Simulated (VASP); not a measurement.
# Li32HO16 (a cell with a defect) in VASP: electric field gradients with HSE06

Aim: the electric field gradients of Li32HO16 (a cell with a defect) with HSE06.

Everything below comes from runs of VASP 6.6.1. Logs are shortened: lines on timing, memory, paths and dates and some standing lists are left out, and cuts for length are marked.

**1. The cell of the first run**

The cell holds a defect, 49 atoms: a = 8.013 Å, b = 8.013 Å, c = 8.013 Å, α = 109.47°, β = 109.47°, γ = 109.47°.

**2. Electric field gradients, HSE06, collinear spin**

Contents of POSCAR:

```
Li32HO16
1.0
   -4.6262097392      4.6262097392      4.6262097392
    4.6262097392     -4.6262097392      4.6262097392
    4.6262097392      4.6262097392     -4.6262097392
Li O H
32 16 1
Direct
   -0.0018899661     -0.0018533519      0.2526809451
   -0.0020382320      0.2464485945      0.0019276468
   -0.0018736352      0.4971160094      0.7536606157
   -0.0029596933      0.7466681142      0.5023461971
    0.2463459133     -0.0040591215      0.0021800969
    0.2464252208      0.2467154514      0.7515645626
    0.2484922614      0.4970300437      0.5032585400
    0.2485432042      0.7476492808      0.2526658358
    0.4971226221     -0.0039989105      0.7515895277
    0.4966555023      0.2462488441      0.5030256178
    0.4977044794      0.4970279070      0.2525604849
    0.4968168019      0.7475434238      0.0018988957
    0.7474302487     -0.0019083992      0.5032766577
    0.7474221791      0.2473003466      0.2525708359
    0.7474131764      0.4970236417      0.0028526395
    0.7475620071      0.7477531571      0.7536704636
   -0.0021719998     -0.0018300054      0.7536414674
   -0.0018323757      0.2467480334      0.5033973433
   -0.0029425387      0.4969741826      0.2525857280
   -0.0017735210      0.7478022217      0.0023203331
    0.2484615054     -0.0019717343      0.5030295591
    0.2463410416      0.2462449789      0.2526038951
    0.2464283298      0.4971213277      0.0018290681
    0.2485271445      0.7474006405      0.7536231144
    0.4966231063     -0.0040852942      0.2525989063
    0.4978178983      0.2474182421      0.0029602819
    0.4967346692      0.4971296032      0.7515288052
    0.4971682320      0.7477549388      0.5034024330
    0.7475478767     -0.0039712102      0.0018586416
    0.7475117458      0.2463156534      0.7515418769
    0.7472442042      0.4968556892      0.5021108772
    0.7473714513      0.7466869687      0.2525795192
   -0.0025781696     -0.0029502549      0.0025735306
   -0.0025264136      0.2470693574      0.7526189153
    0.0020956917      0.4970543973      0.5072751270
    0.0021340851      0.7517336464      0.2526475411
    0.2475168774     -0.0028842681      0.7527130193
    0.2474004549      0.2470373985      0.5026438177
    0.2474748921      0.4970221595      0.2525775944
    0.2474407934      0.7470152479      0.0025688170
    0.4974380062     -0.0029984076      0.5026454683
    0.4926051742      0.2422232648      0.2526041054
    0.4927166270      0.4970281457     -0.0020806461
    0.4974695005      0.7470696996      0.7526164213
    0.7474308672     -0.0029244002      0.2525806069
    0.7474395537      0.2423181684     -0.0020779178
    0.7474584400      0.4970499542      0.7525796213
    0.7474604861      0.7516909985      0.5072748950
    0.7473528923      0.4970033341      0.2525122108
```

Contents of INCAR.step1:

```
PREC = Accurate
ENCUT = 520
ISMEAR = 0
SIGMA = 0.01
LREAL = Auto
LASPH = True
NELM = 150
ALGO = Normal
ISIF = 2
LWAVE = True
LCHARG = False
ISPIN = 2
MAGMOM = 0 0 0 0 0 0 0 0 0 0 0 0 0 0 0 0 0 0 0 0 0 0 0 0 0 0 0 0 0 0 0 0 0 0 0.06 0.06 0 0 0 0 0 0.06 0.06 0 0 0.06 0 0.06 0.55
LORBIT = 11
NUPDOWN = 1.0
GGA = PE
EDIFF = 1E-5
NBANDS = 130
LUSENCCL = False
```

Contents of INCAR.step2:

```
PREC = Accurate
ENCUT = 520
EDIFF = 1E-8
ISMEAR = 0
SIGMA = 0.01
LREAL = Auto
LASPH = True
NELM = 150
ALGO = Normal
ISIF = 2
LWAVE = False
LCHARG = False
ISPIN = 2
MAGMOM = 0 0 0 0 0 0 0 0 0 0 0 0 0 0 0 0 0 0 0 0 0 0 0 0 0 0 0 0 0 0 0 0 0 0 0.06 0.06 0 0 0 0 0 0.06 0.06 0 0 0.06 0 0.06 0.55
LORBIT = 11
NUPDOWN = 1.0
GGA = PE
LHFCALC = True
HFSCREEN = 0.2079
PRECFOCK = Fast
LEFG = True
ISTART = 1
NBANDS = 130
LUSENCCL = False
```

Contents of KPOINTS:

```
Automatic mesh
0
Gamma
  1 1 1
```

Potentials or basis: VASP PAW PBE potentials, release 64 (Li_sv, O, H).

The run is started by

```
> cat potpaw_PBE.64/Li_sv/POTCAR potpaw_PBE.64/O/POTCAR potpaw_PBE.64/H/POTCAR > POTCAR
> cp INCAR.step1 INCAR
> mpirun -np 1 vasp_std > vasp.out
> cp INCAR.step2 INCAR
> mpirun -np 1 vasp_std > vasp.out
```

OUTCAR:

```text
PREC = Accurate
   ENCUT = 520
   EDIFF = 1E-8
   ISMEAR = 0
   LREAL = Auto
   LASPH = True
   NELM = 150
   ISIF = 2
   ISPIN = 2
   LORBIT = 11
   NUPDOWN = 1.0
   GGA = PE
   LHFCALC = True
   HFSCREEN = 0.2079
   PRECFOCK = Fast
   ISTART = 1

 ion  position               nearest neighbor table
   1  0.998  0.998  0.253-  36 1.99  38 2.00  33 2.00  45 2.01  22 2.30  18 2.31  29 2.31  21 2.32
                            20 2.32  32 2.32
   2  0.998  0.246  0.002-  46 1.99  34 2.00  33 2.00  39 2.01  17 2.30  23 2.31  22 2.31  30 2.32
                            29 2.32  19 2.32
   3  0.998  0.497  0.754-  35 1.98  40 2.00  34 2.00  47 2.01  23 2.30  20 2.31  30 2.31  18 2.32
                            24 2.32  31 2.32
   4  0.997  0.747  0.502-  37 2.01  48 2.03  35 2.03  36 2.03  31 2.31  32 2.31  19 2.31  17 2.32
                            24 2.32  21 2.32
   5  0.246  0.996  0.002-  42 1.98  40 2.00  33 2.00  37 2.01  20 2.30  24 2.31  17 2.31  25 2.32
                            22 2.32  26 2.32
   6  0.246  0.247  0.752-  43 1.98  38 2.00  34 2.00  37 2.01  18 2.30  17 2.31  21 2.31  23 2.32
                            27 2.32  26 2.32
   7  0.248  0.497  0.503-  35 1.99  38 2.00  44 2.00  39 2.01  27 2.30  28 2.31  22 2.31  24 2.32
                            18 2.32  19 2.32
   8  0.249  0.748  0.253-  36 1.99  41 2.00  40 2.00  39 2.01  25 2.30  23 2.31  28 2.31  20 2.32
                            21 2.32  19 2.32
   9  0.497  0.996  0.752-  46 1.98  41 2.00  44 2.00  37 2.01  28 2.30  24 2.31  21 2.31  29 2.32
[... 75 lines left out ...]
  47  0.747  0.497  0.753-   3 2.01  15 2.01  16 2.01  31 2.01  10 2.01  27 2.01  30 2.01  20 2.01

  48  0.747  0.752  0.507-  16 1.98  28 1.98  17 1.99  13 1.99   4 2.03  32 2.03  31 2.03  11 2.03

  49  0.747  0.497  0.253-

  LATTYP: Found a body centered cubic cell.
 ALAT       =     9.2524194784

  Lattice vectors:

 A1 = (  -4.6262097392,   4.6262097392,   4.6262097392)
 A2 = (   4.6262097392,  -4.6262097392,   4.6262097392)
 A3 = (   4.6262097392,   4.6262097392,  -4.6262097392)

Analysis of symmetry for initial positions (statically):
=====================================================================
 Subroutine PRICEL returns:
 Original cell was already a primitive cell.

 Routine SETGRP: Setting up the symmetry group for a
 body centered cubic supercell.

 Subroutine GETGRP returns: Found  1 space group operations
 (whereof  1 operations were pure point group operations)
 out of a pool of 48 trial point group operations.

The static configuration has the point symmetry C_1 .

Analysis of symmetry for dynamics (positions and initial velocities):
=====================================================================
 Subroutine PRICEL returns:
 Original cell was already a primitive cell.

 Routine SETGRP: Setting up the symmetry group for a
 body centered cubic supercell.

 Subroutine GETGRP returns: Found  1 space group operations
 (whereof  1 operations were pure point group operations)
 out of a pool of 48 trial point group operations.

The dynamic configuration has the point symmetry C_1 .

Analysis of structural, dynamic, and magnetic symmetry:
=====================================================================
 Subroutine PRICEL returns:
 Original cell was already a primitive cell.

 Routine SETGRP: Setting up the symmetry group for a
 body centered cubic supercell.

 Subroutine GETGRP returns: Found  1 space group operations
 (whereof  1 operations were pure point group operations)
 out of a pool of 48 trial point group operations.

The overall configuration has the point symmetry C_1 .

 Subroutine INISYM returns: Found  1 space group operations
 (whereof  1 operations are pure point group operations),
 and found     1 'primitive' translations
[... 221 lines left out ...]

 E-fermi :   0.2302     XC(G=0):  -8.0536

 val. band max:        0.6813470658   @ k =   0.0000   0.0000   0.0000
 cond. band min:       3.4699110822   @ k =   0.0000   0.0000   0.0000
 fundamental gap:      2.7885640164
 Fermi energy:         0.8371668349

 spin component 1

 k-point     1 :       0.0000    0.0000    0.0000
  band No.  band energies     occupation
      1     -45.4231      1.00000
      2     -45.3481      1.00000
      3     -45.3480      1.00000
      4     -45.3475      1.00000
      5     -45.3028      1.00000
      6     -45.3026      1.00000
[... 100 lines left out ...]
    107       9.7482      0.00000
    108       9.7602      0.00000
 Fermi energy:         0.2302100806

 spin component 2

 k-point     1 :       0.0000    0.0000    0.0000
  band No.  band energies     occupation
      1     -45.4270      1.00000
      2     -45.3536      1.00000
      3     -45.3534      1.00000
      4     -45.3530      1.00000
      5     -45.3074      1.00000
      6     -45.3072      1.00000
[... 100 lines left out ...]
    107       9.7601      0.00000
    108       9.7611      0.00000
 [bands above 108 left out]

------------------------ aborting loop because EDIFF is reached ----------------------------------------

  FORCE on cell =-STRESS in cart. coord.  units (eV):
  Direction    XX          YY          ZZ          XY          YZ          ZX
  --------------------------------------------------------------------------------------
  -------------------------------------------------------------------------------------
  Total       -6.3106352     -6.3095904     -6.2449315     -0.0099709     -0.0292223     -0.0158635
  in kB      -25.5298177    -25.5255908    -25.2640115     -0.0403375     -0.1182197     -0.0641762
  external PRESSURE =     -25.4398067 kB  Pullay stress =       0.0000000 kB

 VOLUME and BASIS-vectors are now :
 -----------------------------------------------------------------------------
  energy-cutoff  :      520.00
  volume of cell :      396.04
      direct lattice vectors                 reciprocal lattice vectors
    -4.626209739  4.626209739  4.626209739     0.000000000  0.108079838  0.108079838
     4.626209739 -4.626209739  4.626209739     0.108079838  0.000000000  0.108079838
     4.626209739  4.626209739 -4.626209739     0.108079838  0.108079838  0.000000000

 POSITION                                       TOTAL-FORCE (eV/Angst)
 -----------------------------------------------------------------------------------
      1.16912      1.16879      8.06615        -0.000101      0.005658     -0.001776
     -3.46774      3.48558      5.74799        -0.002576      0.000245     -0.006254
      1.16881      5.80437      3.43071         0.000714      0.003198      0.002757
      1.16568      3.48223      5.74280         0.036691      0.039070      0.043822
      3.47787     -3.45770      5.73699         0.001610     -0.001073      0.001285
      3.47824      3.47555     -1.19552        -0.000512     -0.002233      0.000687
[... 41 lines left out ...]
      2.36633      2.32719      4.58863        -0.088976     -0.003014      0.002578
      0.01000      2.32634      4.58848        -0.000722      0.000135      0.002528
 -----------------------------------------------------------------------------------
    total drift:                                0.032081      0.035284     -0.110259

  FREE ENERGIE OF THE ION-ELECTRON SYSTEM (eV)
  ---------------------------------------------------
  free  energy   TOTEN  =      -268.7538397751 eV

  energy  without entropy=     -268.7538397751  energy(sigma->0) =     -268.75383978

 Electric field gradients (V/A^2)
---------------------------------------------------------------------
 ion       V_xx      V_yy      V_zz      V_xy      V_xz      V_yz
---------------------------------------------------------------------
   1      -0.034    -0.036     0.070    -0.007     0.036    -0.038
   2       0.068    -0.034    -0.035    -0.039    -0.037     0.009
   3      -0.031     0.065    -0.034     0.036    -0.001    -0.035
   4      -0.000     0.000    -0.000    -0.095    -0.101    -0.100
   5      -0.035    -0.035     0.070     0.008     0.040     0.038
   6      -0.034     0.065    -0.031     0.031     0.009     0.038
[... 41 lines left out ...]
  48       9.587    -4.804    -4.784     0.015     0.060    -0.014
  49      -0.001    -0.001     0.001     0.001    -0.001     0.000
---------------------------------------------------------------------

 Electric field gradients after diagonalization (V/A^2)
 (convention: |V_zz| > |V_xx| > |V_yy|)
----------------------------------------------------------------------
 ion       V_xx      V_yy      V_zz     asymmetry (V_yy - V_xx)/ V_zz
----------------------------------------------------------------------
   1      -0.051    -0.042     0.092       0.097
   2      -0.049    -0.044     0.093       0.062
   3      -0.053    -0.033     0.086       0.230
   4       0.102     0.095    -0.197       0.038
   5      -0.052    -0.043     0.095       0.089
   6      -0.045    -0.041     0.087       0.048
[... 41 lines left out ...]
  48      -4.811    -4.777     9.588       0.004
  49      -0.001    -0.000     0.002       0.701
----------------------------------------------------------------------

           NMR quadrupolar parameters

 Cq : quadrupolar parameter    Cq=e*Q*V_zz/h
 eta: asymmetry parameters     (V_yy - V_xx)/ V_zz
 Q  : nuclear electric quadrupole moment in mb (millibarn)
----------------------------------------------------------------------
 ion       Cq(MHz)       eta       Q (mb)
----------------------------------------------------------------------
   1       0.000       0.097       1.000
   2       0.000       0.062       1.000
   3       0.000       0.230       1.000
   4      -0.000       0.038       1.000
   5       0.000       0.089       1.000
   6       0.000       0.048       1.000
[... 41 lines left out ...]
  48       0.023       0.004       1.000
  49       0.000       0.701       1.000
----------------------------------------------------------------------

 total charge

# of ion       s       p       d       tot
------------------------------------------
    1        2.033   0.091   0.000   2.123
    2        2.033   0.091   0.000   2.123
    3        2.033   0.091   0.000   2.123
    4        2.031   0.088   0.000   2.118
    5        2.033   0.091   0.000   2.123
    6        2.033   0.091   0.000   2.123
[... 41 lines left out ...]
   48        1.541   3.515   0.000   5.057
   49        0.458   0.006   0.000   0.464
--------------------------------------------------
tot         90.112  59.249   0.000 149.361

 magnetization (x)

# of ion       s       p       d       tot
------------------------------------------
    1        0.000   0.000   0.000   0.001
    2        0.000   0.000   0.000   0.001
    3        0.000   0.000   0.000   0.001
    4       -0.001  -0.001   0.000  -0.002
    5        0.000   0.000   0.000   0.001
    6        0.000   0.000   0.000   0.001
[... 41 lines left out ...]
   48        0.004   0.052   0.000   0.056
   49        0.295   0.001   0.000   0.296
--------------------------------------------------
tot          0.318   0.304   0.000   0.622
```

It took 10 min on 1 × NVIDIA H100 80GB with 1 thread of Intel Xeon Platinum 8481C at 2.70GHz (Sapphire Rapids), shared host; peak memory 1.4 GiB.

What came out:

```
Free energy                                           : -268.7538 eV
Largest force                                         : 0.104 eV/Å
Net moment                                            : 1.00 μB per cell
Site moments                                          : Li +0.00, -0.00 (each value once); O -0.00, +0.06 (each value once); H +0.30 μB
Largest electric field gradient by atom               : Li +0.1, -0.2 (each value once); O -1.1, +9.6, +0.7 (each value once); H +0.0 V/Å²
Valence electrons inside the program's atomic spheres : Li 2.12; O 5.07, 5.06 (each value once); H 0.46
```

Forces on the atoms (eV/Å):
```
Li   0.000  0.006 -0.002
Li  -0.003  0.000 -0.006
Li   0.001  0.003  0.003
Li   0.037  0.039  0.044
Li   0.002 -0.001  0.001
Li  -0.001 -0.002  0.001
Li   0.003  0.001  0.000
Li   0.004 -0.001 -0.001
Li   0.002  0.001  0.001
Li  -0.005 -0.002  0.002
Li   0.044 -0.040 -0.044
Li  -0.003  0.002 -0.006
Li   0.001  0.002 -0.001
Li  -0.041  0.041 -0.043
Li  -0.039 -0.042  0.044
Li   0.001 -0.001  0.003
Li   0.004  0.003 -0.003
Li  -0.001  0.002  0.003
Li  -0.039  0.040  0.042
Li   0.002  0.004 -0.003
Li  -0.002 -0.003 -0.001
Li  -0.004 -0.001  0.001
Li  -0.002 -0.004 -0.003
Li   0.000  0.002 -0.002
Li   0.002 -0.002  0.001
Li  -0.042 -0.040 -0.045
Li   0.001 -0.001 -0.008
Li   0.001  0.001  0.003
Li  -0.002 -0.005  0.001
Li  -0.004  0.000 -0.005
Li   0.041  0.041 -0.042
Li   0.037 -0.041  0.043
O   -0.001  0.001  0.000
O    0.000 -0.002 -0.001
O   -0.004 -0.088  0.002
O    0.002  0.001 -0.089
O   -0.003 -0.003 -0.002
O    0.000  0.000  0.000
O    0.003 -0.001 -0.002
O    0.002 -0.001 -0.001
O    0.000  0.000  0.001
O   -0.001 -0.002  0.104
O    0.000  0.092  0.006
O   -0.002  0.000 -0.001
O    0.001  0.002 -0.003
O    0.093  0.001  0.003
O    0.001  0.000 -0.003
O   -0.089 -0.003  0.003
H   -0.001  0.000  0.003
```

Electric field gradients, principal values (V/Å²):
```
 atom   least  middle  greatest (by size)
 1 Li  -0.042  -0.051               0.092
 2 Li  -0.044  -0.049               0.093
 3 Li  -0.033  -0.053               0.086
 4 Li   0.095   0.102              -0.197
 5 Li  -0.043  -0.052               0.095
 6 Li  -0.041  -0.045               0.087
 7 Li  -0.036  -0.052               0.088
 8 Li  -0.040  -0.053               0.093
 9 Li  -0.043  -0.045               0.088
10 Li  -0.038  -0.049               0.088
11 Li   0.101   0.110              -0.211
12 Li  -0.043  -0.048               0.091
13 Li  -0.039  -0.052               0.091
14 Li   0.104   0.107              -0.211
15 Li   0.102   0.109              -0.211
16 Li  -0.036  -0.052               0.088
17 Li  -0.043  -0.048               0.091
18 Li  -0.040  -0.044               0.084
19 Li   0.099   0.105              -0.204
20 Li  -0.044  -0.045               0.089
21 Li  -0.038  -0.051               0.088
22 Li  -0.040  -0.047               0.087
23 Li  -0.039  -0.045               0.084
24 Li  -0.040  -0.049               0.089
25 Li  -0.041  -0.047               0.088
26 Li   0.099   0.104              -0.203
27 Li  -0.042  -0.047               0.089
28 Li  -0.039  -0.045               0.084
29 Li  -0.041  -0.047               0.088
30 Li  -0.044  -0.046               0.090
31 Li   0.101   0.107              -0.207
32 Li   0.102   0.104              -0.206
 33 O   0.516   0.560              -1.076
 34 O   0.524   0.553              -1.077
 35 O  -4.772  -4.806               9.577
 36 O  -4.775  -4.807               9.582
 37 O  -0.323  -0.401               0.723
 38 O   0.518   0.566              -1.083
 39 O  -0.314  -0.390               0.704
 40 O   0.513   0.565              -1.078
 41 O   0.519   0.561              -1.081
 42 O  -4.790  -4.824               9.615
 43 O  -4.809  -4.825               9.635
 44 O   0.527   0.553              -1.079
 45 O  -0.317  -0.369               0.686
 46 O  -4.801  -4.814               9.615
 47 O  -0.336  -0.355               0.692
 48 O  -4.777  -4.811               9.588
 49 H   0.000  -0.001               0.002
```

Caveat: the k points lie up to 0.96 Å⁻¹ apart, too coarse for converged energies, forces and pressures; the cutoff is under 1.25 times the usual one of these potentials, so pressure, stress and relaxed cells hold a basis-set (Pulay) error; without QUAD_EFG the Cq values of the log hold for a quadrupole moment of 1 mb, not for the nuclei; the PAW data sets were made with another functional, which shifts forces and pressure a little; the total moment is fixed, so each spin has its own Fermi level and the state may be an excited one.
